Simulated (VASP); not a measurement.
# FeBiO3: structure and properties in VASP, part 4 of 11

Aim: relax FeBiO3 with LDA + U, compute its properties on that cell and hold them against experiment. The start is a cell from a database of measured crystal structures.

VASP 6.6.1; LDA, DFT+U (Fe d 5 eV), spin-polarised from a ferromagnetic start; plane waves and PAW (Fe, Bi_d, O).

Still holding for the runs below: The magnetic state follows from one typed start and may not be the lowest. The valence top and the conduction bottom belong to opposite spins.

So far, gap on the k-mesh (eV): step 2 (full relaxation (LDA + U)) 1.41; step 3 (second relaxation) 1.41. The relaxed cell has a = 5.501, c = 13.543 Å (conventional setting).

### 4. Single point with fields (LDA + U)

A single point on the relaxed cell gives a clean self-consistent state, with density, ELF and potential written out.

INCAR reads:

```
SYSTEM = FeBiO3
PREC = Accurate
ENCUT = 520
EDIFF = 1E-06
NELM = 100
ISMEAR = 0
SIGMA = 0.05
LREAL = .FALSE.
ALGO = Normal
GGA = CA
NBANDS = 60
ISPIN = 2
MAGMOM = 3 3 0 0 0 0 0 0 0 0
LDAU = .TRUE.
LDAUTYPE = 2
LDAUL = 2 -1 -1
LDAUU = 5 0 0
LDAUJ = 0 0 0
LDAUPRINT = 1
LASPH = .TRUE.
LMAXMIX = 4
LORBIT = 11
LWAVE = .FALSE.
LCHARG = .TRUE.
ISIF = 2
LELF = .TRUE.
LVHAR = .TRUE.
```

POSCAR reads:

```
FeBiO3
1.0
    2.7504224787      1.5879571585      4.5143035215
   -2.7504224787      1.5879571585      4.5143035215
    0.0000000000     -3.1759143169      4.5143035215
Fe Bi O
2 2 6
Direct
    0.2217903325      0.2217903325      0.2217903325
    0.7217903325      0.7217903325      0.7217903325
    0.9953359367      0.9953359367      0.9953359367
    0.4953359367      0.4953359367      0.4953359367
    0.3919363528      0.5364934823      0.9385438958
    0.9385438958      0.3919363528      0.5364934823
    0.5364934823      0.9385438958      0.3919363528
    0.4385438958      0.0364934823      0.8919363528
    0.0364934823      0.8919363528      0.4385438958
    0.8919363528      0.4385438958      0.0364934823
```

KPOINTS reads:

```
Automatic mesh
0
Gamma
6 6 6
0 0 0
```

Potentials, in the order of the species: Fe, Bi_d and O (LDA family, release 64).

On the command line:

```console
$ mpirun -np 8 vasp_std
```

The log of the run:

```text
[banner, memory and clock lines left out]
running    8 mpi-ranks, on    1 nodes
 distrk:  each k-point on    8 cores,    1 groups
 distr:  one band on    1 cores,    8 groups

 POSCAR found type information on POSCAR FeBiO
 POSCAR found :  3 types and      10 ions
 [... a notice as in an earlier step ...]

 LDA part: xc-table for (Slater(with rela. corr.)+CA(PZ))
 , standard interpolation
|                                                                             |
|           W    W    AA    RRRRR   N    N  II  N    N   GGGG   !!!           |
|           W    W   A  A   R    R  NN   N  II  NN   N  G    G  !!!           |
|           W    W  A    A  R    R  N N  N  II  N N  N  G       !!!           |
|           W WW W  AAAAAA  RRRRR   N  N N  II  N  N N  G  GGG   !            |
|           WW  WW  A    A  R   R   N   NN  II  N   NN  G    G                |
|           W    W  A    A  R    R  N    N  II  N    N   GGGG   !!!           |
|                                                                             |
|     The number of bands has been changed from the values supplied in        |
|     The orbitals not found in the WAVECAR file will be initialized with     |
|     random numbers, which is usually adequate. For correlated               |
|     calculations, however, you should redo the groundstate calculation.     |
|     I found NBANDS = 60. Now, NBANDS = 64.                                  |
|                                                                             |

 POSCAR, INCAR and KPOINTS ok, starting setup
 FFT: planning ... GRIDC
 FFT: planning ... GRID_SOFT
 FFT: planning ... GRID
 WAVECAR not read
 entering main loop
       N       E                     dE             d eps       ncg     rms          rms(c)
DAV:   1     0.110200441356E+04    0.11020E+04   -0.36865E+04  8224   0.163E+03
DAV:   2     0.121411793927E+03   -0.98059E+03   -0.88954E+03  8408   0.483E+02
DAV:   3    -0.710094667146E+02   -0.19242E+03   -0.18000E+03  9080   0.210E+02
DAV:   4    -0.828977368648E+02   -0.11888E+02   -0.11745E+02  9968   0.570E+01
DAV:   5    -0.832728624689E+02   -0.37513E+00   -0.37481E+00 11176   0.101E+01    0.447E+01
DAV:   6    -0.686166837898E+02    0.14656E+02   -0.65998E+01 13008   0.102E+02    0.686E+01
DAV:   7    -0.698203866739E+02   -0.12037E+01   -0.16142E+01 10264   0.327E+01    0.315E+01
DAV:   8    -0.695056007144E+02    0.31479E+00   -0.19652E+00 12256   0.779E+00    0.218E+01
DAV:   9    -0.693929524483E+02    0.11265E+00   -0.45137E-01 10824   0.935E+00    0.900E+00
DAV:  10    -0.694079320234E+02   -0.14980E-01   -0.10383E-01 10144   0.465E+00    0.215E+00
DAV:  11    -0.693970548412E+02    0.10877E-01   -0.23871E-02 10920   0.190E+00    0.124E+00
DAV:  12    -0.693934866634E+02    0.35682E-02   -0.19007E-02 11672   0.168E+00    0.480E-01
DAV:  13    -0.693941389929E+02   -0.65233E-03   -0.61277E-03 10272   0.374E-01    0.814E-02
DAV:  14    -0.693941919585E+02   -0.52966E-04   -0.43660E-04 11168   0.133E-01    0.738E-02
DAV:  15    -0.693942000707E+02   -0.81122E-05   -0.63816E-05 10064   0.605E-02    0.212E-02
DAV:  16    -0.693942002756E+02   -0.20490E-06   -0.60522E-06  7912   0.245E-02
   1 F= -.69394200E+02 E0= -.69394200E+02  d E =-.180272E-15  mag=    10.0000
```

It took 48 s on 8 MPI ranks of Intel Xeon 6975P-C (Granite Rapids), shared host; peak memory 1.6 GiB.

From OUTCAR (step 4):

```text
 Found     32 irreducible k-points:

   k-points           NKPTS =     32   k-points in BZ     NKDIM =     32   number of bands    NBANDS=     64

   NELECT =      82.0000    total number of electrons

atom =   1  type =  1  l = 2

 onsite density matrix

spin component  1

  1.0209 -0.0301  0.0000 -0.0336  0.0000
 -0.0301  1.0440  0.0000  0.0000 -0.0336
  0.0000  0.0000  0.9860  0.0000  0.0000
 -0.0336  0.0000  0.0000  1.0440  0.0301
  0.0000 -0.0336  0.0000  0.0301  1.0209

spin component  2

  0.1594 -0.0436  0.0000 -0.0713  0.0000
 -0.0436  0.2036 -0.0000 -0.0000 -0.0713
  0.0000 -0.0000  0.0922  0.0000  0.0000
 -0.0713 -0.0000  0.0000  0.2036  0.0436
  0.0000 -0.0713  0.0000  0.0436  0.1594

 occupancies and eigenvectors

  o =  0.0922  v =  0.0000  0.0000  0.0000  0.0000  0.0000 -0.0000 -0.0000  1.0000  0.0000 -0.0000      0.0000  0.0000  0.0000  0.0000  0.0000  0.0000  0.0000  0.0000  0.0000  0.0000
  o =  0.0950  v =  0.0000  0.0000  0.0000  0.0000  0.0000  0.1856  0.5804  0.0000 -0.1880  0.7703      0.0000  0.0000  0.0000  0.0000  0.0000  0.0000  0.0000  0.0000  0.0000  0.0000
  o =  0.0950  v =  0.0000  0.0000  0.0000  0.0000  0.0000  0.7703  0.1880  0.0000  0.5804 -0.1856      0.0000  0.0000  0.0000  0.0000  0.0000  0.0000  0.0000  0.0000  0.0000  0.0000
  o =  0.2679  v =  0.0000  0.0000  0.0000  0.0000  0.0000 -0.5785  0.1779  0.0000  0.7721  0.1937      0.0000  0.0000  0.0000  0.0000  0.0000  0.0000  0.0000  0.0000  0.0000  0.0000
  o =  0.2679  v =  0.0000  0.0000  0.0000  0.0000  0.0000  0.1937 -0.7721  0.0000  0.1779  0.5785      0.0000  0.0000  0.0000  0.0000  0.0000  0.0000  0.0000  0.0000  0.0000  0.0000
  o =  0.9859  v =  0.2454  0.5611 -0.0000 -0.2464  0.7511  0.0000  0.0000  0.0000  0.0000  0.0000      0.0000  0.0000  0.0000  0.0000  0.0000  0.0000  0.0000  0.0000  0.0000  0.0000
  o =  0.9859  v =  0.7511  0.2464 -0.0000  0.5611 -0.2454  0.0000  0.0000  0.0000  0.0000  0.0000      0.0000  0.0000  0.0000  0.0000  0.0000  0.0000  0.0000  0.0000  0.0000  0.0000
  o =  0.9860  v =  0.0000  0.0000  1.0000 -0.0000  0.0000  0.0000  0.0000  0.0000  0.0000  0.0000      0.0000  0.0000  0.0000  0.0000  0.0000  0.0000  0.0000  0.0000  0.0000  0.0000
  o =  1.0790  v = -0.5576  0.2348  0.0000  0.7545  0.2543  0.0000  0.0000  0.0000  0.0000  0.0000      0.0000  0.0000  0.0000  0.0000  0.0000  0.0000  0.0000  0.0000  0.0000  0.0000
  o =  1.0790  v =  0.2543 -0.7545 -0.0000  0.2348  0.5576  0.0000  0.0000  0.0000  0.0000  0.0000      0.0000  0.0000  0.0000  0.0000  0.0000  0.0000  0.0000  0.0000  0.0000  0.0000

atom =   2  type =  1  l = 2

 onsite density matrix

spin component  1

  1.0209  0.0301 -0.0000 -0.0336 -0.0000
  0.0301  1.0440  0.0000 -0.0000 -0.0336
 -0.0000  0.0000  0.9860 -0.0000  0.0000
 -0.0336 -0.0000 -0.0000  1.0440 -0.0301
 -0.0000 -0.0336  0.0000 -0.0301  1.0209

spin component  2

  0.1594  0.0436 -0.0000 -0.0713 -0.0000
  0.0436  0.2036 -0.0000  0.0000 -0.0713
 -0.0000 -0.0000  0.0922 -0.0000  0.0000
 -0.0713  0.0000 -0.0000  0.2036 -0.0436
 -0.0000 -0.0713  0.0000 -0.0436  0.1594

 occupancies and eigenvectors

  o =  0.0922  v =  0.0000  0.0000  0.0000  0.0000  0.0000  0.0000 -0.0000  1.0000 -0.0000 -0.0000      0.0000  0.0000  0.0000  0.0000  0.0000  0.0000  0.0000  0.0000  0.0000  0.0000
  o =  0.0950  v =  0.0000  0.0000  0.0000  0.0000  0.0000  0.1855 -0.5804 -0.0000 -0.1880 -0.7703      0.0000  0.0000  0.0000  0.0000  0.0000  0.0000  0.0000  0.0000  0.0000  0.0000
  o =  0.0950  v =  0.0000  0.0000  0.0000  0.0000  0.0000  0.7703 -0.1880 -0.0000  0.5804  0.1855      0.0000  0.0000  0.0000  0.0000  0.0000  0.0000  0.0000  0.0000  0.0000  0.0000
  o =  0.2679  v =  0.0000  0.0000  0.0000  0.0000  0.0000 -0.5785 -0.1779 -0.0000  0.7721 -0.1937      0.0000  0.0000  0.0000  0.0000  0.0000  0.0000  0.0000  0.0000  0.0000  0.0000
  o =  0.2679  v =  0.0000  0.0000  0.0000  0.0000  0.0000  0.1937  0.7721 -0.0000  0.1779 -0.5785      0.0000  0.0000  0.0000  0.0000  0.0000  0.0000  0.0000  0.0000  0.0000  0.0000
  o =  0.9859  v =  0.2453 -0.5611  0.0000 -0.2465 -0.7512  0.0000  0.0000  0.0000  0.0000  0.0000      0.0000  0.0000  0.0000  0.0000  0.0000  0.0000  0.0000  0.0000  0.0000  0.0000
  o =  0.9859  v =  0.7512 -0.2465  0.0000  0.5611  0.2453  0.0000  0.0000  0.0000  0.0000  0.0000      0.0000  0.0000  0.0000  0.0000  0.0000  0.0000  0.0000  0.0000  0.0000  0.0000
  o =  0.9860  v = -0.0000  0.0000  1.0000  0.0000  0.0000  0.0000  0.0000  0.0000  0.0000  0.0000      0.0000  0.0000  0.0000  0.0000  0.0000  0.0000  0.0000  0.0000  0.0000  0.0000
  o =  1.0790  v = -0.5576 -0.2349 -0.0000  0.7545 -0.2543  0.0000  0.0000  0.0000  0.0000  0.0000      0.0000  0.0000  0.0000  0.0000  0.0000  0.0000  0.0000  0.0000  0.0000  0.0000
  o =  1.0790  v =  0.2543  0.7545  0.0000  0.2349 -0.5576  0.0000  0.0000  0.0000  0.0000  0.0000      0.0000  0.0000  0.0000  0.0000  0.0000  0.0000  0.0000  0.0000  0.0000  0.0000

 E-fermi :   6.6189

 spin component 1
 k-point     1 :       0.0000    0.0000    0.0000
  band No.  band energies     occupation
    ...
     42       4.9026      1.00000
     43       5.0574      1.00000
     44       5.2753      1.00000
     45       6.3540      1.00000
     46       6.3540      1.00000
     47      11.5986      0.00000
     48      11.5986      0.00000
     49      12.1137      0.00000
     50      12.1368      0.00000
     51      12.4442      0.00000
    ...

 k-point     2 :       0.1667   -0.0000    0.0000
  band No.  band energies     occupation
    ...
     42       4.9643      1.00000
     43       5.2959      1.00000
     44       5.4702      1.00000
     45       6.1908      1.00000
     46       6.2114      1.00000
     47      10.9917      0.00000
     48      11.2237      0.00000
     49      11.9969      0.00000
     50      12.0089      0.00000
     51      12.1848      0.00000
    ...

 k-point     3 :       0.3333   -0.0000    0.0000
  band No.  band energies     occupation
    ...
     42       5.1417      1.00000
     43       5.3552      1.00000
     44       5.4551      1.00000
     45       5.8551      1.00000
     46       5.9806      1.00000
     47      10.0790      0.00000
     48      10.3867      0.00000
     49      11.4651      0.00000
     50      11.4704      0.00000
     51      12.1008      0.00000
    ...

 k-point     4 :       0.5000   -0.0000    0.0000
  band No.  band energies     occupation
    ...
     42       4.9769      1.00000
     43       5.4379      1.00000
     44       5.4379      1.00000
     45       5.7424      1.00000
     46       5.7424      1.00000
     47       9.7549      0.00000
     48       9.7549      0.00000
     49      11.2446      0.00000
     50      11.2446      0.00000
     51      12.1507      0.00000
    ...

  Total       -0.0147449     -0.0147449      0.0791216      0.0000000      0.0000000      0.0000000
  in kB       -0.1996977     -0.1996977      1.0715826      0.0000000      0.0000000      0.0000000
  external PRESSURE =       0.2240624 kB  Pullay stress =       0.0000000 kB

 POSITION                                       TOTAL-FORCE (eV/Angst)
 -----------------------------------------------------------------------------------
      0.00000      0.00000      3.00369         0.000000      0.000000      0.009337
      0.00000      0.00000      9.77514         0.000000      0.000000      0.009337
      0.00000      0.00000     13.47975         0.000000      0.000000      0.003881
      0.00000      0.00000      6.70829         0.000000      0.000000      0.003881
     -0.39759     -1.50643      8.42809        -0.003694     -0.007084     -0.004406
      1.50340      0.40889      8.42809         0.007982      0.000343     -0.004406
     -1.10581      1.09754      8.42809        -0.004288      0.006742     -0.004406
      1.10581     -2.07837      6.17093         0.004288      0.006742     -0.004406
     -2.35283      0.08153      6.17093         0.003694     -0.007084     -0.004406
      1.24702      1.99685      6.17093        -0.007982      0.000343     -0.004406
 -----------------------------------------------------------------------------------
    total drift:                                0.000000     -0.000001      0.000717

  FREE ENERGIE OF THE ION-ELECTRON SYSTEM (eV)
  ---------------------------------------------------
  free  energy   TOTEN  =       -69.3942002756 eV

  energy  without entropy=      -69.3942002756  energy(sigma->0) =      -69.39420028

 magnetization (x)
# of ion       s       p       d       tot
------------------------------------------
    1        0.020   0.042   4.288   4.350
    2        0.020   0.042   4.288   4.350
    3        0.005   0.013   0.001   0.019
    4        0.005   0.013   0.001   0.019
    5        0.011   0.176   0.000   0.186
    6        0.011   0.176   0.000   0.186
    7        0.011   0.176   0.000   0.186
    8        0.011   0.176   0.000   0.186
    9        0.011   0.176   0.000   0.186
   10        0.011   0.176   0.000   0.186
--------------------------------------------------
tot          0.117   1.162   8.577   9.857

[... 9 parts as in an earlier step ...]

[... 9 further parts left out ...]
```

With spin, VASP writes an ELF for each channel.

Numbers from this step:

```yaml
scf_cycles: 16
bands: 64
fermi_energy: 6.619 eV
pressure: 0.02241 GPa
least_direct_gap_on_the_k_mesh_within_one_spin: 1.947 eV
gap_on_the_k_mesh: 1.411 eV
```

Valence electrons inside each PAW sphere by angular momentum. Sphere charges, by row:

| atom | s (e) | p (e) | d (e) | tot (e) |
| --- | --- | --- | --- | --- |
| Fe1 | 0.405 | 0.603 | 5.902 | 6.91 |
| Fe2 | 0.405 | 0.603 | 5.902 | 6.91 |
| Bi3 | 1.657 | 0.87 | 10.03 | 12.56 |
| Bi4 | 1.657 | 0.87 | 10.03 | 12.56 |
| O5 | 1.559 | 3.436 | 0 | 4.994 |
| O6 | 1.559 | 3.436 | 0 | 4.994 |
| O7 | 1.559 | 3.436 | 0 | 4.994 |
| O8 | 1.559 | 3.436 | 0 | 4.994 |
| O9 | 1.559 | 3.436 | 0 | 4.994 |
| O10 | 1.559 | 3.436 | 0 | 4.994 |

Spin density in the ac plane of the conventional cell at fractional y = 0.000, with atoms of Fe and Bi and O within 0.2 Å of it.

Ten even steps from '_' (0.0 e/Å³) to '@' (4.9 e/Å³), each cell a mean:
```
______________________________
______________________________
______________________________
______________________________
**--______________________..++
@@==______________________::##
..__________________________..
______________________________
______________________________
______________________________
______________________________
______________________________
______________________________
______________________________
______________________________
______________________________
**--______________________..++
@@==______________________::##
..__________________________..
______________________________
______________________________
______________________________
______________________________
______________________________
```
Columns run along a (5.5 Å), rows up along c (13.5 Å), edges of the conventional cell, whose origin can differ from the input's. Atoms in or near the plane, at fractional coordinates: Fe at (0.00, 0.78), Fe at (0.00, 0.28), Bi at (0.00, 0.00), Bi at (0.00, 0.50), O at (0.42, 0.04), O at (0.56, 0.54).

Valence density in the ac plane of the conventional cell at fractional y = 0.000, with atoms of Fe and Bi and O within 0.2 Å of it. It is the smooth field of the valence electrons, not physical close to the nuclei.

Ten steps, logarithmic in the rise over the least value, from '0' (0.06 × 1e0 e/Å³) to '9' (8.69 × 1e0 e/Å³), each cell a mean:
```
975212331112468
442100001344434
122210012577532
322110012466533
863110000123357
974343210001268
544576420001234
012465420001110
000122111100000
221000245531112
764101479863357
986201368753479
975211123321368
443443210001234
124776310011221
334665310001223
863332100011257
974100001344368
542110013576435
001100013565311
000001111222100
221124553100012
764247985200257
986347874201479
```
Columns run along a (5.5 Å), rows up along c (13.5 Å), edges of the conventional cell, whose origin can differ from the input's. Atoms in or near the plane, at fractional coordinates: Fe at (0.00, 0.78), Fe at (0.00, 0.28), Bi at (0.00, 0.00), Bi at (0.00, 0.50), O at (0.42, 0.04), O at (0.56, 0.54).

Electrostatic potential energy in the ac plane of the conventional cell at fractional y = 0.000, with atoms of Fe and Bi and O within 0.2 Å of it. With pseudopotentials it is smooth inside the atoms' cores, unlike the true potential.

Ten even steps from '_' (-75 eV) to '@' (4 eV), each cell a mean:
```
__..++@@@@@@@@@@@@@@@@@@##--__
**##@@@@@@@@@@@@@@@@@@@@@@%%**
@@@@@@@@@@@@@@@@@@@@++++%%@@@@
%%%%@@@@@@@@@@@@@@@@####%%@@%%
++**%%@@@@@@@@@@@@@@@@@@%%##**
++**##@@@@@@@@@@@@@@@@@@%%**++
##%%@@%%**##@@@@@@@@@@@@@@%%##
@@@@@@@@##%%@@@@@@@@@@@@@@@@@@
@@@@@@@@@@@@@@@@@@@@@@@@@@@@@@
%%@@@@@@@@@@@@@@%%%%@@@@@@@@%%
::==##@@@@@@@@++::--##@@%%++--
____==%%@@@@@@##==++%%@@**..__
__..++@@@@@@@@@@@@@@@@@@##--__
**##%%@@@@@@@@@@@@@@@@@@@@%%**
@@@@@@**==##@@@@@@@@@@@@@@@@@@
%%%%@@##**%%@@@@@@@@@@@@@@@@%%
++**%%@@@@@@@@@@@@@@@@@@%%##**
++**##@@@@@@@@@@@@@@@@@@%%**++
##%%@@@@@@@@@@@@@@%%**##@@%%##
@@@@@@@@@@@@@@@@@@@@%%%%@@@@@@
@@@@@@@@@@@@@@@@@@@@@@@@@@@@@@
%%@@@@@@@@@@%%%%@@@@@@@@@@@@%%
::==##@@@@++----%%@@@@@@%%++--
____==%%@@**==**@@@@@@@@**..__
```
Columns run along a (5.5 Å; values clipped at the 3rd and 97th percentile), rows up along c (13.5 Å), edges of the conventional cell, whose origin can differ from the input's. Atoms in or near the plane, at fractional coordinates: Fe at (0.00, 0.78), Fe at (0.00, 0.28), Bi at (0.00, 0.00), Bi at (0.00, 0.50), O at (0.42, 0.04), O at (0.56, 0.54).

In this run the pressure is 0.02 GPa, small enough to go on.

[end of part 4 of 11]

[Lines on the potential files, build, host, timing and source positions are cut from VASP's logs without a mark.]

[Logs are printed without paths, hosts, clocks, repeated set-up lines and the standing remarks that a program may print on its own settings, such as how far it seeks lower states.]

[Hosts, paths, dates, database ids (printed as entryN), source tags and the programs' standing remarks are cut or masked in the printed files.]

[A measured line is paired with the nearest computed mode of its activity, which favours agreement.]

[In band tables of VASP the shares of atoms and orbitals are scaled to a sum of 1 inside the atoms' spheres.]
